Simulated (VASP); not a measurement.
A run of VASP 6.6.1:

File INCAR:

```
SYSTEM = KBr
GGA      = PE             ! functional
PREC     = Accurate       ! precision mode
ENCUT    = 340            ! plane-wave cutoff, eV
EDIFF    = 1E-7           ! SCF threshold, eV
ALGO     = Normal         ! electronic algorithm
LREAL    = .False.        ! projectors in reciprocal space
LASPH    = .True.         ! aspherical terms in the spheres
ISMEAR   = 0              ! smearing method
SIGMA    = 0.03           ! smearing width, eV
ISYM     = 0            
LWAVE    = .False.        ! write WAVECAR
LCHARG   = .False.        ! write CHGCAR
IBRION   = 0              ! ionic algorithm
SMASS    = -2           
POTIM    = 1              ! step
NSW      = 9              ! ionic steps
NELMIN   = 4            
KPAR     = 2
```

KPOINTS

```
Automatic mesh
0
Gamma
  6 6 6
  0 0 0
```

The input POSCAR:

```
KBr
1.0
    4.0434990000      0.0000000000      0.0000000000
    0.0000000000      4.0434990000      0.0000000000
    0.0000000000      0.0000000000      4.0434990000
Br K
1 1
Direct
    0.4934996736      0.5000000000      0.5000000000
    0.0132845183      0.0000000000      0.0000000000

    0.0065710159   0.0000000000   0.0000000000
   -0.0134289841   0.0000000000   0.0000000000
```

Potentials or basis: VASP PAW PBE potentials, release 64 (Br, K_sv).

Run with:

```console
$ cat potpaw_PBE.64/Br/POTCAR potpaw_PBE.64/K_sv/POTCAR > POTCAR
$ mpirun -np 2 vasp_std > vasp.out
```

Hardware: 2 MPI ranks on Intel(R) Xeon(R) 6975P-C (Granite Rapids), on a shared host.

Question: How long does it take, and how much memory?

Answer: It took 22 s on 2 MPI ranks on Intel(R) Xeon(R) 6975P-C (Granite Rapids), on a shared host, peak memory 0.21 GiB a rank. Counts: scf iterations 49, k points 112, ion steps 9.
